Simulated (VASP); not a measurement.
# YTl (Pm-3m) in VASP: further runs, part 2 of 2

VASP 6.6.1. The steps go on from the part before.

## Step 4: Single point, PBE (equal strain along all axes, cell held, atoms relaxed: +2.0 %)

Contents of INCAR:

```
SYSTEM = YTl
PREC = Accurate ; ENCUT = 520
EDIFF = 1E-6 ; ISMEAR = 0
SIGMA = 0.1 ; LREAL = .FALSE.
LASPH = .TRUE. ; NELM = 100
ALGO = Normal ; ISIF = 2
LWAVE = .FALSE. ; LCHARG = .FALSE.
GGA = PE ; NBANDS = 19
```

Contents of KPOINTS:

```
regular mesh
0
G
  12 12 12
  0 0 0
```

Contents of POSCAR:

```
YTl
1.0
    3.8786415881      0.0000000000      0.0000000000
    0.0000000000      3.8786415881      0.0000000000
    0.0000000000      0.0000000000      3.8786415881
Y Tl
1 1
Direct
    0.5000000000      0.5000000000      0.5000000000
    0.0000000000      0.0000000000      0.0000000000
```

Potentials or basis: VASP PAW PBE potentials, release 64 (Y_sv, Tl_d).

Started as:

```console
$ cat potpaw_PBE.64/Y_sv/POTCAR potpaw_PBE.64/Tl_d/POTCAR > POTCAR
$ mpirun -np 1 vasp_std > vasp.out
```

OUTCAR:

```text
SYSTEM = YTl
   PREC = Accurate
   ENCUT = 520
   EDIFF = 1E-6
   ISMEAR = 0
   LREAL = .FALSE.
   LASPH = .TRUE.
   NELM = 100
   ISIF = 2
   GGA = PE

 ion  position               nearest neighbor table
   1  0.500  0.500  0.500-   2 3.36   2 3.36   2 3.36   2 3.36   2 3.36   2 3.36   2 3.36   2 3.36

   2  0.000  0.000  0.000-   1 3.36   1 3.36   1 3.36   1 3.36   1 3.36   1 3.36   1 3.36   1 3.36

  LATTYP: Found a simple cubic cell.
 ALAT       =     3.8786415881

  Lattice vectors:

 A1 = (   3.8786415881,   0.0000000000,   0.0000000000)
 A2 = (   0.0000000000,   3.8786415881,   0.0000000000)
 A3 = (   0.0000000000,   0.0000000000,   3.8786415881)

Analysis of symmetry for initial positions (statically):
=====================================================================
 Subroutine PRICEL returns:
 Original cell was already a primitive cell.

 Routine SETGRP: Setting up the symmetry group for a
 simple cubic supercell.

 Subroutine GETGRP returns: Found 48 space group operations
 (whereof 48 operations were pure point group operations)
 out of a pool of 48 trial point group operations.

The static configuration has the point symmetry O_h .

Analysis of symmetry for dynamics (positions and initial velocities):
=====================================================================
 Subroutine PRICEL returns:
 Original cell was already a primitive cell.

 Routine SETGRP: Setting up the symmetry group for a
 simple cubic supercell.

 Subroutine GETGRP returns: Found 48 space group operations
 (whereof 48 operations were pure point group operations)
 out of a pool of 48 trial point group operations.

The dynamic configuration has the point symmetry O_h .

 Subroutine INISYM returns: Found 48 space group operations
 (whereof 48 operations are pure point group operations),
 and found     1 'primitive' translations

----------------------------------------------------------------------------------------
[... 111 lines left out ...]
   IMIX   =      4    mixing-type and parameters
     AMIX     =   0.40;   BMIX     =  1.00
     AMIX_MAG =   1.60;   BMIX_MAG =  1.00
  volume/ion in A,a.u.               =      29.17       196.88
  Fermi-wavevector in a.u.,A,eV,Ry     =   1.217491  2.300724 20.167687  1.482283
  Thomas-Fermi vector in A             =   2.352809
   LORBIT       =      0    0 simple, 1 ext, 2 COOP (PROOUT), +10 PAW based schemes
   GGA     = PE    functional components
   LHFCALC =     F    Hartree Fock is set to
   AEXX    =    0.0000 exact exchange contribution
   IVDW    =     0    specifies the selected vdW correction
   LEPSILON=     F    determine dielectric tensor
   LRPA    =     F    only Hartree local field effects (RPA)
 non-spin polarized calculation
 Gauss-broadening in eV      SIGMA  =   0.10
  energy-cutoff  :      520.00
  volume of cell :       58.35
 maximum number of plane-waves:      1596
 NGX is ok and might be reduce to    30
   NGX = 15   NGY = 15   NGZ = 15

 number of electron      23.9999993 magnetization

 Free energy of the ion-electron system (eV)
  ---------------------------------------------------
  ext. energy  EPLUGINS =         0.00000000
  ---------------------------------------------------
  free energy    TOTEN  =        -9.38432591 eV

  energy without entropy =       -9.37500346  energy(sigma->0) =       -9.37966468

 E-fermi :   5.3107     XC(G=0): -10.0251

 val. band max:        5.3000572874   @ k =   0.4167   0.1667   0.0000
 cond. band min:       5.3171736590   @ k =   0.3333   0.2500   0.2500
 fundamental gap:      0.0171163715
 Fermi energy:         5.3107020217

 k-point     1 :       0.0000    0.0000    0.0000
  band No.  band energies     occupation
      1     -38.0885      2.00000
      2     -17.9925      2.00000
      3     -17.9925      2.00000
      4     -17.9925      2.00000
      5      -6.2077      2.00000
      6      -6.2077      2.00000
[... 505 lines left out ...]
      6      -6.1130      2.00000
[... 11 lines left out ...]
     18      10.7347      0.00000
     19      11.4993      0.00000

 [... further k-points ...]

------------------------ aborting loop because EDIFF is reached ----------------------------------------

  FORCE on cell =-STRESS in cart. coord.  units (eV):
  Direction    XX          YY          ZZ          XY          YZ          ZX
  --------------------------------------------------------------------------------------
  -------------------------------------------------------------------------------------
  Total       -1.0516507     -1.0516507     -1.0516507      0.0000000     -0.0000000      0.0000000
  in kB      -28.8764066    -28.8764066    -28.8764066      0.0000000     -0.0000000      0.0000000
  external PRESSURE =     -28.8764066 kB  Pullay stress =       0.0000000 kB

 VOLUME and BASIS-vectors are now :
 -----------------------------------------------------------------------------
  energy-cutoff  :      520.00
  volume of cell :       58.35
      direct lattice vectors                 reciprocal lattice vectors
     3.878641588  0.000000000  0.000000000     0.257822224  0.000000000  0.000000000
     0.000000000  3.878641588  0.000000000     0.000000000  0.257822224  0.000000000
     0.000000000  0.000000000  3.878641588     0.000000000  0.000000000  0.257822224

 POSITION                                       TOTAL-FORCE (eV/Angst)
 -----------------------------------------------------------------------------------
      1.93932      1.93932      1.93932         0.000000      0.000000      0.000000
      0.00000      0.00000      0.00000         0.000000      0.000000      0.000000
 -----------------------------------------------------------------------------------
    total drift:                                0.000000      0.000000     -0.000000

  FREE ENERGIE OF THE ION-ELECTRON SYSTEM (eV)
  ---------------------------------------------------
  free  energy   TOTEN  =        -9.3843259085 eV

  energy  without entropy=       -9.3750034571  energy(sigma->0) =       -9.37966468
```

OSZICAR:

```text
N       E                     dE             d eps       ncg     rms          rms(c)
DAV:   1     0.107982679451E+03    0.10798E+03   -0.12548E+04  3320   0.119E+03
DAV:   2    -0.478213730112E+01   -0.11276E+03   -0.11095E+03  3652   0.276E+02
DAV:   3    -0.980910035458E+01   -0.50270E+01   -0.49636E+01  5400   0.386E+01
DAV:   4    -0.994300216946E+01   -0.13390E+00   -0.13338E+00  3828   0.517E+00
DAV:   5    -0.994552988279E+01   -0.25277E-02   -0.25275E-02  3819   0.616E-01    0.216E+01
DAV:   6    -0.946562292318E+01    0.47991E+00   -0.58880E-01  3412   0.417E+00    0.142E+01
DAV:   7    -0.940556097123E+01    0.60062E-01   -0.70164E-01  3662   0.469E+00    0.264E+00
DAV:   8    -0.939033009099E+01    0.15231E-01   -0.21217E-01  3470   0.226E+00    0.757E-01
DAV:   9    -0.938432284032E+01    0.60073E-02   -0.23849E-02  3387   0.753E-01    0.178E-01
DAV:  10    -0.938456157977E+01   -0.23874E-03   -0.17822E-03  3556   0.252E-01    0.103E-01
DAV:  11    -0.938432555631E+01    0.23602E-03   -0.64699E-04  3504   0.132E-01    0.957E-02
DAV:  12    -0.938432587646E+01   -0.32015E-06   -0.22532E-05  3665   0.279E-02    0.693E-03
DAV:  13    -0.938432590846E+01   -0.32001E-07   -0.14034E-06  3050   0.556E-03
   1 F= -.93843259E+01 E0= -.93796647E+01  d E =-.932245E-02
```

stdout:

```text
POSCAR found type information on POSCAR Y Tl
 POSCAR found :  2 types and       2 ions
 scaLAPACK will be used
 LDA part: xc-table for (Slater+PW92), standard interpolation
 POSCAR, INCAR and KPOINTS ok, starting setup
 FFT: planning ... GRIDC
 FFT: planning ... GRID_SOFT
 FFT: planning ... GRID
 WAVECAR not read
 entering main loop
```

Run time: 36 s. Hardware: 1 thread of Intel Xeon 6975P-C (Granite Rapids), shared host; peak memory 0.25 GiB.

What came out:

| Quantity | Value |
| --- | --- |
| Free energy | -9.3843 eV |
| Pressure | -2.9 GPa |
| Band gap on the k mesh | none (metal or under the smearing width) |

## Step 5: Single point, PBE (equal strain along all axes, cell held, atoms relaxed: +4.0 %)

Contents of INCAR:

```
  PREC = Accurate
  ENCUT = 520
  EDIFF = 1E-7
  ISMEAR = 0
  SIGMA = 0.1
  LREAL = False
  LASPH = True
  NELM = 100
  ALGO = Fast
  ISIF = 2
  LWAVE = False
  LCHARG = False
  GGA = PE
  NBANDS = 19
```

Contents of KPOINTS:

```
regular mesh
0
Gamma
  12 12 12
```

Contents of POSCAR:

```
YTl
1.0
    3.9546933840      0.0000000000      0.0000000000
    0.0000000000      3.9546933840      0.0000000000
    0.0000000000      0.0000000000      3.9546933840
Y Tl
1 1
Direct
    0.5000000000      0.5000000000      0.5000000000
    0.0000000000      0.0000000000      0.0000000000
```

Potentials or basis: VASP PAW PBE potentials, release 64 (Y_sv, Tl_d).

Started as:

```console
$ cat potpaw_PBE.64/Y_sv/POTCAR potpaw_PBE.64/Tl_d/POTCAR > POTCAR
$ mpirun -np 1 vasp_std > vasp.out
```

OUTCAR:

```text
PREC = Accurate
   ENCUT = 520
   EDIFF = 1E-7
   ISMEAR = 0
   LREAL = False
   LASPH = True
   NELM = 100
   ISIF = 2
   GGA = PE

 ion  position               nearest neighbor table
   1  0.500  0.500  0.500-   2 3.42   2 3.42   2 3.42   2 3.42   2 3.42   2 3.42   2 3.42   2 3.42

   2  0.000  0.000  0.000-   1 3.42   1 3.42   1 3.42   1 3.42   1 3.42   1 3.42   1 3.42   1 3.42

  LATTYP: Found a simple cubic cell.
 ALAT       =     3.9546933840

  Lattice vectors:

[... 718 lines left out ...]
------------------------ aborting loop because EDIFF is reached ----------------------------------------

  FORCE on cell =-STRESS in cart. coord.  units (eV):
  Direction    XX          YY          ZZ          XY          YZ          ZX
  --------------------------------------------------------------------------------------
  -------------------------------------------------------------------------------------
  Total       -1.9079890     -1.9079890     -1.9079890     -0.0000000     -0.0000000      0.0000000
  in kB      -49.4251503    -49.4251503    -49.4251503     -0.0000000     -0.0000000      0.0000000
  external PRESSURE =     -49.4251503 kB  Pullay stress =       0.0000000 kB

 VOLUME and BASIS-vectors are now :
 -----------------------------------------------------------------------------
  energy-cutoff  :      520.00
  volume of cell :       61.85
      direct lattice vectors                 reciprocal lattice vectors
     3.954693384  0.000000000  0.000000000     0.252864104  0.000000000  0.000000000
     0.000000000  3.954693384  0.000000000     0.000000000  0.252864104  0.000000000
     0.000000000  0.000000000  3.954693384     0.000000000  0.000000000  0.252864104

 POSITION                                       TOTAL-FORCE (eV/Angst)
 -----------------------------------------------------------------------------------
      1.97735      1.97735      1.97735         0.000000      0.000000      0.000000
      0.00000      0.00000      0.00000         0.000000      0.000000      0.000000
 -----------------------------------------------------------------------------------
    total drift:                                0.000000      0.000000     -0.000000

  FREE ENERGIE OF THE ION-ELECTRON SYSTEM (eV)
  ---------------------------------------------------
  free  energy   TOTEN  =        -9.2986099442 eV

  energy  without entropy=       -9.2890244282  energy(sigma->0) =       -9.29381719
```

stdout:

```text
POSCAR found type information on POSCAR Y Tl
 POSCAR found :  2 types and       2 ions
 scaLAPACK will be used
 LDA part: xc-table for (Slater+PW92), standard interpolation
 POSCAR, INCAR and KPOINTS ok, starting setup
 FFT: planning ... GRIDC
 FFT: planning ... GRID_SOFT
 FFT: planning ... GRID
 WAVECAR not read
 entering main loop
WARNING in EDDRMM: call to ZHEGV failed, returncode =   6  3     17
WARNING in EDDRMM: call to ZHEGV failed, returncode =   6  3     14
WARNING in EDDRMM: call to ZHEGV failed, returncode =   6  3     14
 num prob RMM:  19    -0.929860979786E+01   -0.26969E-06   -0.10799E-06  3259   0.367E-03    0.704E-04
 num prob  num prob  num prob  num prob  num prob  num prob  num prob  num prob  num prob  num prob  num prob  num prob  num prob  num prob  num prob  num prob WARNING in EDDRMM: call to ZHEGV failed, returncode =   6  3     12
 num prob  num prob  num prob RMM:  20    -0.929860991463E+01   -0.11677E-06   -0.55885E-07  2025   0.185E-03    0.376E-04
 num prob  num prob  num prob RMM:  21    -0.929860994420E+01   -0.29567E-07   -0.31037E-07  1507   0.877E-04
```

Run time: 61 s. Hardware: 1 thread of Intel Xeon 6975P-C (Granite Rapids), shared host; peak memory 0.26 GiB.

What came out:

```yaml
Free_energy: -9.2986 eV
Pressure: -4.9 GPa
Band_gap_on_the_k_mesh: none (metal or under the smearing width)
```

Spin-orbit coupling is left out, which matters for the levels of Tl.

## Step 6: The runs side by side

| task | cell | cutoff (eV) | gap on the mesh (eV) | pressure (GPa) |
| --- | --- | --- | --- | --- |
| single point | Pm-3m, 27.49 Å³/atom | 520 | none | -0.1 |
| relaxation of cell and atoms | relaxed | 600 | none | 0.0 |
| single point | equal strain along all axes, cell held, atoms relaxed: +2.0 % | 520 | none | -2.9 |
| single point | equal strain along all axes, cell held, atoms relaxed: +4.0 % | 520 | none | -4.9 |

Alike in all rows: level PBE; potentials or basis VASP PAW PBE potentials, release 64 (Y_sv, Tl_d); no spin polarisation; k mesh 12 × 12 × 12; smearing gaussian 0.1 eV.

Absolute energies hang on the potentials; compare differences alone.
